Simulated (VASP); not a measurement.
# YSe (R-3m) in VASP: notebook, part 2 of 3

VASP 6.6.1. The steps go on from the part before.

## 5. Single point, PBEsol

INCAR

```
PREC = Accurate
ENCUT = 520
EDIFF = 1E-6
ISMEAR = 0
SIGMA = 0.15
LREAL = False
LASPH = True
NELM = 80
ALGO = Normal
ISIF = 2
LWAVE = False
LCHARG = False
GGA = PS
NBANDS = 16
```

KPOINTS

```
Automatic mesh
0
Gamma
  16 16 16
```

POSCAR

```
YSe
1.0
   -0.9089838445      2.4997055723      2.4997055723
    2.4997055723     -0.9089838445      2.4997055723
    2.4997055723      2.4997055723     -0.9089838445
Y Se
1 1
Direct
    0.0000000000      0.0000000000      0.0000000000
    0.5000000000      0.5000000000      0.5000000000
```

Potentials or basis: VASP PAW PBE potentials, release 64 (Y_sv, Se).

On the command line:

```sh
> cat potpaw_PBE.64/Y_sv/POTCAR potpaw_PBE.64/Se/POTCAR > POTCAR
> mpirun -np 1 vasp_std > vasp.out
```

OUTCAR:

```text
PREC = Accurate
   ENCUT = 520
   EDIFF = 1E-6
   ISMEAR = 0
   LREAL = False
   LASPH = True
   NELM = 80
   ISIF = 2
   GGA = PS

 ion  position               nearest neighbor table
   1  0.000  0.000  0.000-   2 3.02   2 3.02   2 3.02   2 3.02   2 3.02   2 3.02   2 3.54   2 3.54

   2  0.500  0.500  0.500-   1 3.02   1 3.02   1 3.02   1 3.02   1 3.02   1 3.02   1 3.54   1 3.54

  LATTYP: Found a trigonal (rhomboedric) cell.
 ALAT       =     3.6501106183
 COS(alpha) =     0.1279069767

  Lattice vectors:

 A1 = (  -0.9089838445,   2.4997055723,   2.4997055723)
 A2 = (   2.4997055723,  -0.9089838445,   2.4997055723)
 A3 = (   2.4997055723,   2.4997055723,  -0.9089838445)

Analysis of symmetry for initial positions (statically):
=====================================================================
 Subroutine PRICEL returns:
 Original cell was already a primitive cell.

 Routine SETGRP: Setting up the symmetry group for a
 trigonal (rhombohedral) supercell.

 Subroutine GETGRP returns: Found 12 space group operations
 (whereof 12 operations were pure point group operations)
 out of a pool of 12 trial point group operations.

The static configuration has the point symmetry D_3d.

Analysis of symmetry for dynamics (positions and initial velocities):
=====================================================================
 Subroutine PRICEL returns:
 Original cell was already a primitive cell.

 Routine SETGRP: Setting up the symmetry group for a
 trigonal (rhombohedral) supercell.

 Subroutine GETGRP returns: Found 12 space group operations
 (whereof 12 operations were pure point group operations)
 out of a pool of 12 trial point group operations.

The dynamic configuration has the point symmetry D_3d.

 Subroutine INISYM returns: Found 12 space group operations
 (whereof 12 operations are pure point group operations),
 and found     1 'primitive' translations

----------------------------------------------------------------------------------------

                                     Primitive cell

  volume of cell :      47.5273

  direct lattice vectors                    reciprocal lattice vectors
    -0.908983845  2.499705572  2.499705572    -0.114087510  0.179280373  0.179280373
     2.499705572 -0.908983845  2.499705572     0.179280373 -0.114087510  0.179280373
     2.499705572  2.499705572 -0.908983845     0.179280373  0.179280373 -0.114087510

  length of vectors
     3.650110618  3.650110618  3.650110618     0.278026733  0.278026733  0.278026733

  position of ions in fractional coordinates (direct lattice)
     0.000000000  0.000000000  0.000000000
     0.500000000  0.500000000  0.500000000

  ion indices of the primitive-cell ions
   primitive index   ion index
                 1           1
                 2           2

----------------------------------------------------------------------------------------

 KPOINTS: Automatic mesh

Automatic generation of k-mesh.
 Grid dimensions read from file:
 generate k-points for:   16   16   16

 Generating k-lattice:

  Cartesian coordinates                     Fractional coordinates (reciprocal lattice)
    -0.007130469  0.011205023  0.011205023     0.062500000  0.000000000  0.000000000
     0.011205023 -0.007130469  0.011205023     0.000000000  0.062500000  0.000000000
     0.011205023  0.011205023 -0.007130469     0.000000000  0.000000000  0.062500000

  Length of vectors
     0.017376671  0.017376671  0.017376671

  Shift w.r.t. Gamma in fractional coordinates (k-lattice)
     0.000000000  0.000000000  0.000000000

 Subroutine IBZKPT returns following result:
 ===========================================

 Found    417 irreducible k-points:

 Following reciprocal coordinates:
            Coordinates               Weight
  0.000000  0.000000  0.000000      1.000000
  0.062500  0.000000 -0.000000      6.000000
  0.125000  0.000000 -0.000000      6.000000
  0.187500  0.000000 -0.000000      6.000000
  0.250000  0.000000 -0.000000      6.000000
  0.312500  0.000000 -0.000000      6.000000
[... 16 lines left out ...]
 -0.125000  0.062500 -0.000000     12.000000
 -0.062500  0.062500  0.000000      6.000000
 [... further k-points ...]
   k-points           NKPTS =    417   k-points in BZ     NKDIM =    417   number of bands    NBANDS=     16
   number of dos      NEDOS =    301   number of ions     NIONS =      2
   total plane-waves  NPLWV =  21952
   dimension x,y,z NGX =    28 NGY =   28 NGZ =   28
   dimension x,y,z NGXF=    56 NGYF=   56 NGZF=   56
   ions per type =               1   1
   NGX,Y,Z   is equivalent  to a cutoff of  12.75, 12.75, 12.75 a.u.
   NGXF,Y,Z  is equivalent  to a cutoff of  25.51, 25.51, 25.51 a.u.
 SYSTEM =  unknown system
   PREC   = accura    normal or accurate (medium, high low for compatibility)
   ISTART =      0    job   : 0-new  1-cont  2-samecut
   ICHARG =      2    charge: 1-file 2-atom 10-const
   ISPIN  =      1    spin polarized calculation?
   LNONCOLLINEAR =      F non collinear calculations
   LSORBIT =      F    spin-orbit coupling
   LASPH  =      T    aspherical Exc in radial PAW
   ENCUT  =  520.0 eV  38.22 Ry    6.18 a.u.   6.79  6.79  6.79*2*pi/ulx,y,z
   NELM   =     80;   NELMIN=  2; NELMDL= -5     # of ELM steps
   EDIFF  = 0.1E-05   stopping-criterion for ELM
   LREAL  =      F    real-space projection
   EDIFFG = 0.1E-04   stopping-criterion for IOM
   NSW    =      0    number of steps for IOM
   IBRION =     -1    ionic relax: 0-MD 1-quasi-New 2-CG
   NFREE  =      0    steps in history (QN), initial steepest desc. (CG)
   ISIF   =      2    stress and relaxation
   ISYM   =      2    0-nonsym 1-usesym 2-fastsym
   POTIM  = 0.5000    time-step for ionic-motion
   TEBEG  =    0.0;   TEEND  =   0.0 temperature during run
   PSTRESS=    0.0 pullay stress
   NELECT =      17.0000    total number of electrons
   NUPDOWN=      -1.0000    fix difference up-down
   EMIN   =  10.00;   EMAX   =-10.00  energy-range for DOS
   EFERMI =   0.00;   METHOD = LEGACY
   ISMEAR =     0;   SIGMA  =   0.15  broadening in eV -4-tet -1-fermi 0-gaus
   EFERMI_NEDOS =   21; number of points for ismear=-14 and -15
   IALGO  =     38    algorithm
   IMIX   =      4    mixing-type and parameters
     AMIX     =   0.40;   BMIX     =  1.00
     AMIX_MAG =   1.60;   BMIX_MAG =  1.00
  volume/ion in A,a.u.               =      23.76       160.37
  Fermi-wavevector in a.u.,A,eV,Ry     =   1.162099  2.196050 18.374329  1.350475
  Thomas-Fermi vector in A             =   2.298664
   LORBIT       =      0    0 simple, 1 ext, 2 COOP (PROOUT), +10 PAW based schemes
   GGA     = PS    functional components
   LHFCALC =     F    Hartree Fock is set to
   AEXX    =    0.0000 exact exchange contribution
   IVDW    =     0    specifies the selected vdW correction
   LEPSILON=     F    determine dielectric tensor
   LRPA    =     F    only Hartree local field effects (RPA)
 non-spin polarized calculation
 Gauss-broadening in eV      SIGMA  =   0.15
  energy-cutoff  :      520.00
  volume of cell :       47.53
 maximum number of plane-waves:      1297
   NGX = 13   NGY = 13   NGZ = 13

 number of electron      17.0000000 magnetization

 Free energy of the ion-electron system (eV)
  ---------------------------------------------------
  ext. energy  EPLUGINS =         0.00000000
  ---------------------------------------------------
  free energy    TOTEN  =       -13.78774031 eV

  energy without entropy =      -13.76870034  energy(sigma->0) =      -13.77822033

 E-fermi :   5.4877     XC(G=0): -10.3867

 val. band max:        5.4846255408   @ k =   0.1875   0.0000  -0.0000
 cond. band min:       5.4878102403   @ k =  -0.1875  -0.4375   0.0625
 fundamental gap:      0.0031846995
 Fermi energy:         5.4876991969

 k-point     1 :       0.0000    0.0000    0.0000
  band No.  band energies     occupation
      1     -37.8873      2.00000
      2     -17.8070      2.00000
      3     -17.8070      2.00000
      4     -17.7772      2.00000
      5      -9.0894      2.00000
      6       3.0377      2.00000
[... 8 lines left out ...]
     15      14.7221      0.00000
     16      14.7221      0.00000
[... 419 lines left out ...]
 k-point    24 :      -0.0625    0.0625    0.0000
  band No.  band energies     occupation
      1     -37.8858      2.00000
      2     -17.8220      2.00000
      3     -17.8098      2.00000
      4     -17.7831      2.00000
      5      -9.0204      2.00000
      6       2.4857      2.00000
[... 8 lines left out ...]
     15      14.1407      0.00000
     16      14.4821      0.00000

 [... further k-points ...]

------------------------ aborting loop because EDIFF is reached ----------------------------------------

  FORCE on cell =-STRESS in cart. coord.  units (eV):
  Direction    XX          YY          ZZ          XY          YZ          ZX
  --------------------------------------------------------------------------------------
  -------------------------------------------------------------------------------------
  Total       -1.6591357     -1.6591357     -1.6591357      0.1781112      0.1781112      0.1781112
  in kB      -55.9305319    -55.9305319    -55.9305319      6.0042437      6.0042437      6.0042437
  external PRESSURE =     -55.9305319 kB  Pullay stress =       0.0000000 kB

 VOLUME and BASIS-vectors are now :
 -----------------------------------------------------------------------------
  energy-cutoff  :      520.00
  volume of cell :       47.53
      direct lattice vectors                 reciprocal lattice vectors
    -0.908983845  2.499705572  2.499705572    -0.114087510  0.179280373  0.179280373
     2.499705572 -0.908983845  2.499705572     0.179280373 -0.114087510  0.179280373
     2.499705572  2.499705572 -0.908983845     0.179280373  0.179280373 -0.114087510

 POSITION                                       TOTAL-FORCE (eV/Angst)
 -----------------------------------------------------------------------------------
      0.00000      0.00000      0.00000        -0.000000      0.000000      0.000000
      2.04521      2.04521      2.04521         0.000000      0.000000     -0.000000
 -----------------------------------------------------------------------------------
    total drift:                                0.000000      0.000000      0.000000

  FREE ENERGIE OF THE ION-ELECTRON SYSTEM (eV)
  ---------------------------------------------------
  free  energy   TOTEN  =       -13.7877403150 eV

  energy  without entropy=      -13.7687003437  energy(sigma->0) =      -13.77822033
```

stdout:

```text
POSCAR found type information on POSCAR Y Se
 POSCAR found :  2 types and       2 ions
 scaLAPACK will be used
 -----------------------------------------------------------------------------
|                                                                             |
|                                                                             |
|     You enforced a specific xc type in the INCAR file but a different       |
|     I HOPE YOU KNOW WHAT YOU ARE DOING!                                     |
|                                                                             |
 -----------------------------------------------------------------------------

 LDA part: xc-table for (Slater+PW92), standard interpolation
 POSCAR, INCAR and KPOINTS ok, starting setup
 FFT: planning ... GRIDC
 FFT: planning ... GRID_SOFT
 FFT: planning ... GRID
 WAVECAR not read
 entering main loop
```

Wall time 2.7 min (1 thread of Intel Xeon Platinum 8488C (Sapphire Rapids), shared host); peak memory 0.46 GiB.

What came out:

| Item | Value |
| --- | --- |
| Free energy | -13.7877 eV |
| Pressure | -5.6 GPa |

Levels at points of the mesh, in eV from the Fermi level:
```csv
k point,band 4,band 5,band 6,band 7,band 8,band 9,band 10,band 11,band 12,band 13
"(0.00, 0.00, 0.00)",-23.26,-14.58,-2.45,-2.45,-1.89,-1.20,-1.20,0.37,2.43,2.43
"(0.50, 0.00, 0.00)",-23.26,-13.66,-6.55,-3.56,-2.41,0.04,2.19,3.22,4.11,4.22
"(0.50, 0.50, 0.00)",-23.24,-13.62,-5.02,-4.53,-1.70,-1.40,0.84,1.40,1.97,4.48
"(0.50, 0.50, 0.50)",-23.45,-12.98,-5.73,-5.47,-5.47,1.89,3.70,3.70,3.98,4.52
```

Caveat: the PAW data sets were made with another functional, which shifts forces and pressure a little.

[end of part 2 of 3]
